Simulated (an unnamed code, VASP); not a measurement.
# Cross-check of Cs2Se between VASP and the unnamed code, part 2 of 2

Wanted: the spread between two codes on one cell, functional and k mesh.  The cell comes out of the VASP series on this material, whose earlier steps may have relaxed, scaled or displaced it; both programs get it as it stands.

VASP 6.6.1 and the unnamed code.

So far. Step 2 (VASP: single point, LDA): The run ends at a pressure of -0.65 GPa, with forces up to 0.0031 eV/Å. Step 3 (unnamed code: single point, LDA): The run ends at a pressure of -0.71 GPa, with forces up to 0.014 eV/Å.

### 6. VASP: band structure, LDA, spin-orbit coupling

Level of this step: LDA, spin-orbit coupling; plane waves and PAW (Cs_sv, Se) (VASP).

The same cell, functional (in two slightly different forms), mesh and smearing now go to VASP, with its own data sets and cutoff.

Input file INCAR:

```
SYSTEM = Cs2Se
PREC = Accurate
ENCUT = 400
EDIFF = 1E-06
NELM = 100
ISMEAR = 0
SIGMA = 0.02
LREAL = .FALSE.
ALGO = Normal
GGA = CA
LNONCOLLINEAR = .TRUE.
MAGMOM = 0 0 0 0 0 0 0 0 0
NBANDS = 36
GGA_COMPAT = .FALSE.
LASPH = .TRUE.
LSORBIT = .TRUE.
LORBIT = 11
LWAVE = .FALSE.
LCHARG = .FALSE.
KPAR = 4
ISIF = 2
```

Input file POSCAR:

```
Cs2Se
1.0
    5.5050069140      0.0000000000      0.0000000000
   -2.7525034570      4.7674758360      0.0000000000
    0.0000000000      0.0000000000      6.6264140000
Cs Se
2 1
Direct
    0.6666666670      0.3333333330      0.7857068537
    0.3333333330      0.6666666670      0.2142931463
    0.0000000000      0.0000000000      0.0000000000
```

Input file KPOINTS:

```
Automatic mesh
0
Gamma
6 6 4
0 0 0
```

Input file KPOINTS_OPT:

```
Line mode
16
Line-mode
Reciprocal
  0.00000000   0.00000000   0.00000000 GAMMA
  0.50000000   0.00000000   0.00000000 M

  0.50000000   0.00000000   0.00000000 M
  0.33333333   0.33333333   0.00000000 K

  0.33333333   0.33333333   0.00000000 K
  0.00000000   0.00000000   0.00000000 GAMMA

  0.00000000   0.00000000   0.00000000 GAMMA
  0.00000000   0.00000000   0.50000000 A

  0.00000000   0.00000000   0.50000000 A
  0.50000000   0.00000000   0.50000000 L

  0.50000000   0.00000000   0.50000000 L
  0.33333333   0.33333333   0.50000000 H

  0.33333333   0.33333333   0.50000000 H
  0.00000000   0.00000000   0.50000000 A

  0.50000000   0.00000000   0.50000000 L
  0.50000000   0.00000000   0.00000000 M

  0.33333333   0.33333333   0.00000000 K
  0.33333333   0.33333333   0.50000000 H
```

The projector-augmented-wave data sets are Cs_sv and Se (LDA family, release 64).

On the command line:

```console
$ mpirun -np 4 vasp_ncl
```

Numbers of over 12 decimals in the logs are rounded to 6 here.

The log of the run:

```text
[... set-up lines as in an earlier step ...]
 entering main loop
       N       E                     dE             d eps       ncg     rms          rms(c)
DAV:   1     0.151079325332E+03    0.15108E+03   -0.76297E+03  1728   0.856E+02
DAV:   2     0.584510112571E+01   -0.14523E+03   -0.13870E+03  2316   0.177E+02
DAV:   3    -0.110544614347E+02   -0.16900E+02   -0.16839E+02  2216   0.661E+01
DAV:   4    -0.113455057615E+02   -0.29104E+00   -0.29080E+00  2084   0.104E+01
[...]
DAV:  14    -0.941703026357E+01   -0.13830E-04   -0.46580E-05  1908   0.346E-02    0.774E-03
DAV:  15    -0.941703141847E+01   -0.11549E-05   -0.14244E-05  2208   0.152E-02    0.524E-03
DAV:  16    -0.941703047503E+01    0.94345E-06   -0.12764E-06  1532   0.651E-03
   1 F= -.94170305E+01 E0= -.94170305E+01  d E =-.762262E-31  mag=    -0.0000    -0.0000     0.0000
 Start KPOINTS_OPT (optional k-point list driver)
k-point batch [1-24\144]
       N       E                     dE             ncg
DAV:   1    -0.124742543339E+04   -0.76823E+04     1728
DAV:   2    -0.459812947854E+04   -0.33507E+04     2284
DAV:   3    -0.500643396672E+04   -0.40830E+03     2188
DAV:   4    -0.501412762841E+04   -0.76937E+01     2120
DAV:   5    -0.501424383721E+04   -0.11621E+00     2152
DAV:   6    -0.501424739016E+04   -0.35530E-02     2132
DAV:   7    -0.501424754698E+04   -0.15682E-03     2104
DAV:   8    -0.501424755502E+04   -0.80362E-05     1748
DAV:   9    -0.501424755540E+04   -0.37846E-06     1444
[...]
k-point batch [121-144\144]
       N       E                     dE             ncg
DAV:   1    -0.134982104839E+04   -0.13096E+05     1728
DAV:   2    -0.461469279413E+04   -0.32649E+04     2280
DAV:   3    -0.499712448897E+04   -0.38243E+03     2176
DAV:   4    -0.500402785089E+04   -0.69034E+01     2056
DAV:   5    -0.500413762227E+04   -0.10977E+00     2168
DAV:   6    -0.500414121780E+04   -0.35955E-02     2160
DAV:   7    -0.500414138435E+04   -0.16655E-03     2148
DAV:   8    -0.500414139320E+04   -0.88510E-05     1760
DAV:   9    -0.500414139362E+04   -0.42161E-06     1524
```

OUTCAR, selected parts (step 6):

```text
  Total       -0.8962277     -0.8962277     -0.3718401     -0.0000000     -0.0000000      0.0000000
  in kB       -8.2566526     -8.2566526     -3.4256407     -0.0000000     -0.0000000      0.0000000
  external PRESSURE =      -6.6463153 kB  Pullay stress =       0.0000000 kB

 POSITION                                       TOTAL-FORCE (eV/Angst)
 -----------------------------------------------------------------------------------
      2.75250      1.58916      5.20642         0.000000     -0.000000     -0.003431
     -0.00000      3.17832      1.42000        -0.000000      0.000000      0.003431
      0.00000      0.00000      0.00000         0.000000      0.000000      0.000000
 -----------------------------------------------------------------------------------
    total drift:                               -0.000000      0.000000     -0.000000

  FREE ENERGIE OF THE ION-ELECTRON SYSTEM (eV)
  ---------------------------------------------------
  free  energy   TOTEN  =        -9.4170304750 eV

  energy  without entropy=       -9.4170304750  energy(sigma->0) =       -9.41703048

 magnetization (x)
# of ion       s       p       d       tot
------------------------------------------
    1        0.000  -0.000   0.000  -0.000
    2        0.000  -0.000   0.000  -0.000
    3        0.000   0.000   0.000   0.000
--------------------------------------------------
tot          0.000  -0.000   0.000  -0.000

 magnetization (y)
# of ion       s       p       d       tot
------------------------------------------
    1        0.000   0.000   0.000   0.000
    2        0.000   0.000   0.000   0.000
    3        0.000   0.000  -0.000  -0.000
--------------------------------------------------
tot          0.000   0.000  -0.000   0.000

 magnetization (z)
# of ion       s       p       d       tot
------------------------------------------
    1        0.000   0.000   0.000   0.000
    2        0.000   0.000   0.000   0.000
    3        0.000   0.000  -0.000  -0.000
--------------------------------------------------
tot          0.000   0.000  -0.000  -0.000

[... 1 part as in an earlier step ...]

[... 2 further parts left out ...]
[key lines of the parts left out:]
E-fermi :   0.1761
```

The run ends at a pressure of -0.66 GPa, with forces up to 0.0034 eV/Å.

### 7. Comparison

What differs besides the data sets and the points named for the pairs above, as far as they apply: spin-orbit coupling enters by fully relativistic files in the unnamed code and inside the spheres in VASP; the data sets hold 34 valence electrons in the unnamed code (fully relativistic PAW (standard-fr) files) and 24 in VASP. Total energies have different zeros and are not compared.

Both answers:

| quantity | unnamed code | VASP | difference |
| --- | --- | --- | --- |
| pressure (GPa) | -0.71 | -0.66 | -0.05 |
| gap over the path points (eV) | 1.029 | 1.034 | -0.005 |

Levels at points of the path, from each program's valence-band top (eV; 8 filled, then empty):

| k (reciprocal lattice) | unnamed code | VASP |
| --- | --- | --- |
| 0.000 0.000 0.000 | -7.66 -7.66 -0.72 -0.72 -0.48 -0.48 -0.36 -0.36 1.03 1.03 3.69 3.69 4.20 4.20 | -7.68 -7.68 -0.72 -0.72 -0.48 -0.48 -0.37 -0.37 1.03 1.03 3.70 3.70 4.18 4.18 |
| 0.133 0.000 0.000 | -7.64 -7.64 -0.70 -0.70 -0.46 -0.46 -0.36 -0.36 1.34 1.34 3.30 3.30 4.11 4.11 | -7.65 -7.65 -0.70 -0.70 -0.47 -0.47 -0.37 -0.37 1.35 1.35 3.29 3.29 4.10 4.10 |
| 0.300 0.000 0.000 | -7.60 -7.60 -0.72 -0.72 -0.32 -0.32 -0.18 -0.18 2.09 2.09 2.82 2.82 3.40 3.40 | -7.61 -7.61 -0.72 -0.72 -0.32 -0.32 -0.18 -0.18 2.09 2.09 2.81 2.81 3.40 3.40 |
| 0.467 0.000 0.000 | -7.59 -7.59 -0.68 -0.68 -0.21 -0.21 -0.01 -0.01 2.55 2.55 2.71 2.71 2.90 2.90 | -7.60 -7.60 -0.68 -0.68 -0.21 -0.21 -0.01 -0.01 2.55 2.55 2.71 2.71 2.89 2.89 |
| 0.500 0.000 0.000 | -7.59 -7.59 -0.68 -0.68 -0.21 -0.21 0.00 0.00 2.56 2.56 2.75 2.75 2.85 2.85 | -7.60 -7.60 -0.68 -0.68 -0.21 -0.21 0.00 0.00 2.55 2.55 2.75 2.75 2.84 2.84 |
| 0.467 0.067 0.000 | -7.60 -7.60 -0.66 -0.66 -0.21 -0.21 0.00 0.00 2.56 2.56 2.73 2.73 2.84 2.84 | -7.61 -7.61 -0.66 -0.66 -0.21 -0.21 0.00 0.00 2.55 2.55 2.73 2.73 2.83 2.83 |
| 0.411 0.178 0.000 | -7.61 -7.61 -0.55 -0.55 -0.23 -0.23 -0.02 -0.02 2.55 2.55 2.65 2.65 2.79 2.79 | -7.62 -7.62 -0.54 -0.54 -0.23 -0.23 -0.02 -0.02 2.55 2.55 2.64 2.64 2.78 2.78 |
| 0.356 0.289 0.000 | -7.63 -7.63 -0.43 -0.43 -0.24 -0.24 -0.04 -0.04 2.55 2.55 2.59 2.59 2.71 2.71 | -7.64 -7.64 -0.42 -0.42 -0.24 -0.24 -0.04 -0.04 2.55 2.55 2.58 2.58 2.70 2.70 |
| 0.289 0.289 0.000 | -7.63 -7.63 -0.45 -0.45 -0.26 -0.26 -0.04 -0.04 2.53 2.53 2.61 2.61 2.76 2.76 | -7.64 -7.64 -0.45 -0.45 -0.26 -0.26 -0.04 -0.04 2.52 2.52 2.60 2.60 2.75 2.75 |
| 0.178 0.178 0.000 | -7.60 -7.60 -0.66 -0.66 -0.39 -0.39 -0.15 -0.15 2.11 2.11 2.82 2.82 3.30 3.30 | -7.61 -7.61 -0.66 -0.66 -0.39 -0.39 -0.15 -0.15 2.12 2.12 2.81 2.81 3.29 3.29 |

At this near-relaxed geometry the largest component of a force difference is 17 meV/Å. Among the levels compared (up to four filled and three empty ones at each point), filled levels agree within 17 meV and empty ones within 20 meV.

### 8. The unnamed code: band structure, LDA

The same path points are solved in both programs, so levels can be compared one by one. The cell compared in this pair holds 174.78 Å³, against 173.91 Å³ for the pair before.

The cell comes out of the VASP series on this material, whose earlier steps may have relaxed, scaled or displaced it; both programs get it as it stands.

Input file input.yaml:

```yaml
crystal:
  lattice:
    - [5.505006914, 0.0, 0.0]
    - [-2.752503457, 4.7913132152, 0.0]
    - [0.0, 0.0, 6.626414]
  atoms:
    - { symbol: Cs, position: [0.6668831287, 0.3337662564, 0.7863376537] }
    - { symbol: Cs, position: [0.3331168713, 0.6662337436, 0.2136623463] }
    - { symbol: Se, position: [0.0, 0.0, 0.0] }
hamiltonian:
  xc: lda
  pseudopotentials: { kind: paw }
kpoints:
  mp_grid: { grid: [6, 6, 4] }
  band_path:
    path:
      - [0.0, 0.0, 0.0]
      - [-0.266, 0.133, 0.0]
      - [-0.57634, 0.28817, 0.0]
      - [-0.63201, 0.266, 0.0]
      - [-0.555, 0.11084, 0.0]
      - [-0.5, 0.0, 0.0]
      - [-0.5, 0.0, 0.23333]
      - [-0.5, 0.0, 0.46667]
      - [-0.544, 0.08867, 0.5]
      - [-0.62101, 0.24384, 0.5]
      - [-0.62068, 0.31034, 0.5]
      - [-0.31034, 0.15517, 0.5]
      - [0.0, 0.0, 0.5]
      - [0.0, 0.0, 0.33333]
      - [0.0, 0.0, 0.1]
      - [0.0, -0.06667, 0.0]
      - [0.0, -0.3, 0.0]
      - [0.0, -0.5, 0.0]
      - [-0.134, -0.433, 0.0]
      - [-0.29032, -0.35484, 0.0]
      - [-0.33499, -0.33251, 0.1]
      - [-0.33499, -0.33251, 0.33333]
      - [-0.33499, -0.33251, 0.5]
      - [-0.17866, -0.41067, 0.5]
      - [-0.02233, -0.48883, 0.5]
      - [0.0, -0.5, 0.36667]
      - [0.0, -0.5, 0.13333]
      - [0.0, -0.03333, 0.5]
      - [0.0, -0.26667, 0.5]
      - [0.0, -0.5, 0.5]
    npoints: 1
scf:
  occupations: { method: gaussian, width: 0.02 }
  n_extra_bands: 7
output:
  forces: true
  stress: true
  eigenvalues: true
```

On the command line:

```console
$ dft run input.yaml --threads 2 --pin off --max-ram 4608MiB --backend cpu --events-out ev --progress --plain --runs-dir out
```

The log of the run:

```text
[...]
Crystal: 3 atoms, lattice volume = 174.780 Å³
Basis set: ecut = 420 eV, 3407 PW (Γ)
Bands: 24, of which v1, the nominal top of the filled ones, is band 17 counted from 1 (16 counted from 0)
Symmetry: 4 space group operations
[...]
k-points: 47 of 144
[...]
k-point 0: bands = [... 13 lower, -5.3294, 2.2631, 2.3917, 2.3984, 3.8876, 6.5432, 7.0563, 7.0696, ... 3 higher]
  k-point 1: bands = [... 13 lower, -5.3459, 2.1559, 2.3747, 2.3814, 4.4064, 6.6578, 6.7454, 6.7680, ... 3 higher]
  k-point 2: bands = [... 13 lower, -5.3669, 2.0727, 2.3582, 2.3648, 5.4653, 5.8839, 6.5285, 6.5534, ... 3 higher]
  k-point 46: bands = [... 13 lower, -5.1607, 2.3007, 2.5994, 2.7545, 5.5567, 5.8205, 6.0465, 7.2315, ... 3 higher]
[key lines of the parts left out:]
SCF converged after 7 iterations
Free energy (F): -16395.939092 eV
Fermi energy:    3.359492 eV
P = ⅓ Tr σ = -0.7478 GPa (-7.478 kbar)
```

It took 7.6 s on 2 threads of Arm Neoverse V2, shared host; peak memory 0.48 GiB; 15 s of CPU time.

### 9. VASP: band structure, LDA

The same cell, functional (in two slightly different forms), mesh and smearing now go to VASP, with its own data sets and cutoff.

Input file INCAR:

```
SYSTEM = Cs2Se
PREC = Accurate
ENCUT = 400
EDIFF = 1E-06
NELM = 100
ISMEAR = 0
SIGMA = 0.02
LREAL = .FALSE.
ALGO = Normal
GGA = CA
NBANDS = 25
LORBIT = 11
LWAVE = .FALSE.
LCHARG = .FALSE.
KPAR = 4
ISIF = 2
```

Input file POSCAR:

```
Cs2Se
1.0
    5.5050069140      0.0000000000      0.0000000000
   -2.7525034570      4.7913132152      0.0000000000
    0.0000000000      0.0000000000      6.6264140000
Cs Se
2 1
Direct
    0.6668831287      0.3337662564      0.7863376537
    0.3331168713      0.6662337436      0.2136623463
    0.0000000000      0.0000000000      0.0000000000
```

KPOINTS is that of step 6.

Input file KPOINTS_OPT:

```
Line mode
16
Line-mode
Reciprocal
  0.00000000   0.00000000   0.00000000 GAMMA
 -0.66501242   0.33250621   0.00000000 X

 -0.66501242   0.33250621   0.00000000 X
 -0.50000000   0.00000000   0.00000000 S

 -0.50000000   0.00000000   0.00000000 S
 -0.50000000   0.00000000   0.50000000 R

 -0.50000000   0.00000000   0.50000000 R
 -0.66501242   0.33250621   0.50000000 A

 -0.66501242   0.33250621   0.50000000 A
  0.00000000   0.00000000   0.50000000 Z

  0.00000000   0.00000000   0.50000000 Z
  0.00000000   0.00000000   0.00000000 GAMMA

  0.00000000   0.00000000   0.00000000 GAMMA
  0.00000000  -0.50000000   0.00000000 Y

  0.00000000  -0.50000000   0.00000000 Y
 -0.33498758  -0.33250621   0.00000000 X1

 -0.33498758  -0.33250621   0.00000000 X1
 -0.33498758  -0.33250621   0.50000000 A1

 -0.33498758  -0.33250621   0.50000000 A1
  0.00000000  -0.50000000   0.50000000 T

  0.00000000  -0.50000000   0.50000000 T
  0.00000000  -0.50000000   0.00000000 Y

  0.00000000   0.00000000   0.50000000 Z
  0.00000000  -0.50000000   0.50000000 T
```

On the command line:

```console
$ mpirun -np 4 vasp_std
```

The log of the run:

```text
[... set-up lines as in an earlier step ...]
 entering main loop
       N       E                     dE             d eps       ncg     rms          rms(c)
DAV:   1     0.127759269882E+03    0.12776E+03   -0.76722E+03  2350   0.618E+02
DAV:   2     0.198033984689E+01   -0.12578E+03   -0.12008E+03  3048   0.134E+02
DAV:   3    -0.108600042640E+02   -0.12840E+02   -0.12799E+02  3082   0.451E+01
DAV:   4    -0.110230360533E+02   -0.16303E+00   -0.16299E+00  2810   0.600E+00
[...]
DAV:  13    -0.908965479562E+01   -0.31551E-05   -0.16937E-04  2860   0.441E-02    0.127E-02
DAV:  14    -0.908965346073E+01    0.13349E-05   -0.68812E-06  2891   0.107E-02    0.558E-03
DAV:  15    -0.908965278737E+01    0.67336E-06   -0.81291E-06  2960   0.724E-03
   1 F= -.90896528E+01 E0= -.90896528E+01  d E =-.790125E-25
 Start KPOINTS_OPT (optional k-point list driver)
k-point batch [1-47\192]
       N       E                     dE             ncg
DAV:   1    -0.353999859698E+04   -0.23365E+05     2350
DAV:   2    -0.920986603708E+04   -0.56699E+04     2970
DAV:   3    -0.980323805337E+04   -0.59337E+03     3075
DAV:   4    -0.981109439138E+04   -0.78563E+01     2755
DAV:   5    -0.981116317588E+04   -0.68785E-01     3153
DAV:   6    -0.981116398848E+04   -0.81260E-03     2851
DAV:   7    -0.981116400115E+04   -0.12665E-04     3021
DAV:   8    -0.981116400135E+04   -0.20357E-06     2331
[...]
k-point batch [189-192\192]
       N       E                     dE             ncg
DAV:   1     0.189791145193E+05   -0.24622E+04      200
DAV:   2     0.184972242551E+05   -0.48189E+03      240
DAV:   3     0.184451691161E+05   -0.52055E+02      248
DAV:   4     0.184444606238E+05   -0.70849E+00      256
DAV:   5     0.184444545225E+05   -0.61013E-02      270
DAV:   6     0.184444544544E+05   -0.68033E-04      256
DAV:   7     0.184444544534E+05   -0.10546E-05      262
DAV:   8     0.184444544534E+05   -0.17943E-07      208
```

From OUTCAR (step 9):

```text
  Total       -0.9193285     -0.9775990     -0.3724278      0.0000000     -0.0084838      0.0000000
  in kB       -8.4273362     -8.9614925     -3.4139856      0.0000000     -0.0777698      0.0000000
  external PRESSURE =      -6.9342714 kB  Pullay stress =       0.0000000 kB

 POSITION                                       TOTAL-FORCE (eV/Angst)
 -----------------------------------------------------------------------------------
      2.75250      1.59918      5.21060         0.000000      0.001337      0.003860
     -0.00000      3.19213      1.41582         0.000000     -0.001337     -0.003860
      0.00000      0.00000      0.00000         0.000000      0.000000      0.000000
 -----------------------------------------------------------------------------------
    total drift:                               -0.000000     -0.000000     -0.000000

  FREE ENERGIE OF THE ION-ELECTRON SYSTEM (eV)
  ---------------------------------------------------
  free  energy   TOTEN  =        -9.0896527874 eV

  energy  without entropy=       -9.0896527874  energy(sigma->0) =       -9.08965279

[... 3 further parts left out ...]
[key lines of the parts left out:]
E-fermi :   0.1100
```

The run ends at a pressure of -0.69 GPa, with forces up to 0.0041 eV/Å.

### 10. Comparison

Compared:

| quantity | unnamed code | VASP | difference |
| --- | --- | --- | --- |
| pressure (GPa) | -0.75 | -0.69 | -0.05 |
| gap over the path points (eV) | 1.056 | 1.064 | -0.007 |

Levels at points of the path, from each program's valence-band top (eV; 4 filled, then empty):

| k (reciprocal lattice) | unnamed code | VASP |
| --- | --- | --- |
| 0.000 0.000 0.000 | -8.16 -0.57 -0.44 -0.43 1.06 3.71 4.22 | -8.16 -0.57 -0.44 -0.43 1.06 3.73 4.21 |
| -0.266 0.133 0.000 | -8.04 -0.58 -0.43 -0.26 1.80 3.01 3.68 | -8.04 -0.58 -0.43 -0.26 1.81 3.01 3.67 |
| -0.576 0.288 0.000 | -8.04 -0.35 -0.25 -0.04 2.56 2.63 2.79 | -8.04 -0.35 -0.25 -0.04 2.56 2.62 2.78 |
| -0.632 0.266 0.000 | -8.05 -0.34 -0.23 -0.05 2.59 2.61 2.76 | -8.04 -0.34 -0.22 -0.05 2.58 2.60 2.75 |
| -0.555 0.111 0.000 | -8.04 -0.55 -0.17 -0.01 2.58 2.73 2.87 | -8.03 -0.55 -0.17 -0.01 2.58 2.73 2.86 |
| -0.500 0.000 0.000 | -8.03 -0.61 -0.16 0.00 2.58 2.78 2.89 | -8.03 -0.61 -0.17 0.00 2.58 2.78 2.88 |
| -0.500 0.000 0.233 | -8.00 -0.61 -0.16 -0.03 2.71 2.88 3.20 | -7.99 -0.61 -0.16 -0.03 2.71 2.87 3.19 |
| -0.500 0.000 0.467 | -7.95 -0.62 -0.15 -0.06 2.75 3.21 3.72 | -7.95 -0.62 -0.15 -0.06 2.75 3.20 3.71 |
| -0.544 0.089 0.500 | -7.96 -0.59 -0.17 -0.07 2.81 3.23 3.78 | -7.95 -0.59 -0.17 -0.07 2.81 3.23 3.77 |
| -0.621 0.244 0.500 | -7.98 -0.41 -0.26 -0.15 3.09 3.30 3.73 | -7.97 -0.41 -0.26 -0.15 3.09 3.30 3.73 |

At this near-relaxed geometry the largest component of a force difference is 16 meV/Å. Among the levels compared (up to four filled and three empty ones at each point), filled levels agree within 8 meV and empty ones within 25 meV.

### 11. What came out

```
difference in gap on the k mesh (single point, LDA)                               : -0.0072 eV
r.m.s. force difference (single point, LDA)                                       : 8.0 meV/Å
difference in gap over the path points (band structure, LDA, spin-orbit coupling) : -0.0052 eV
r.m.s. force difference (band structure, LDA, spin-orbit coupling)                : 8.2 meV/Å
difference in gap over the path points (band structure, LDA)                      : -0.0074 eV
r.m.s. force difference (band structure, LDA)                                     : 7.7 meV/Å
```

The r.m.s. force difference is 8.2 meV/Å (band structure, LDA, spin-orbit coupling), within the 12 meV/Å picked in this series as the mark of a large difference. 2 further runs on this material are not shown. Differences of this kind measure data sets and numerical settings, not the functional's error against experiment.

[Lines on the potential files, build, host, timing and source positions are cut from VASP's logs without a mark.]

[Logs are printed without paths, hosts, clocks, repeated set-up lines and the standing remarks that a program may print on its own settings, such as how far it seeks lower states.]

[Hosts, paths, dates, database ids (printed as entryN), source tags and the programs' standing remarks are cut or masked in the printed files.]
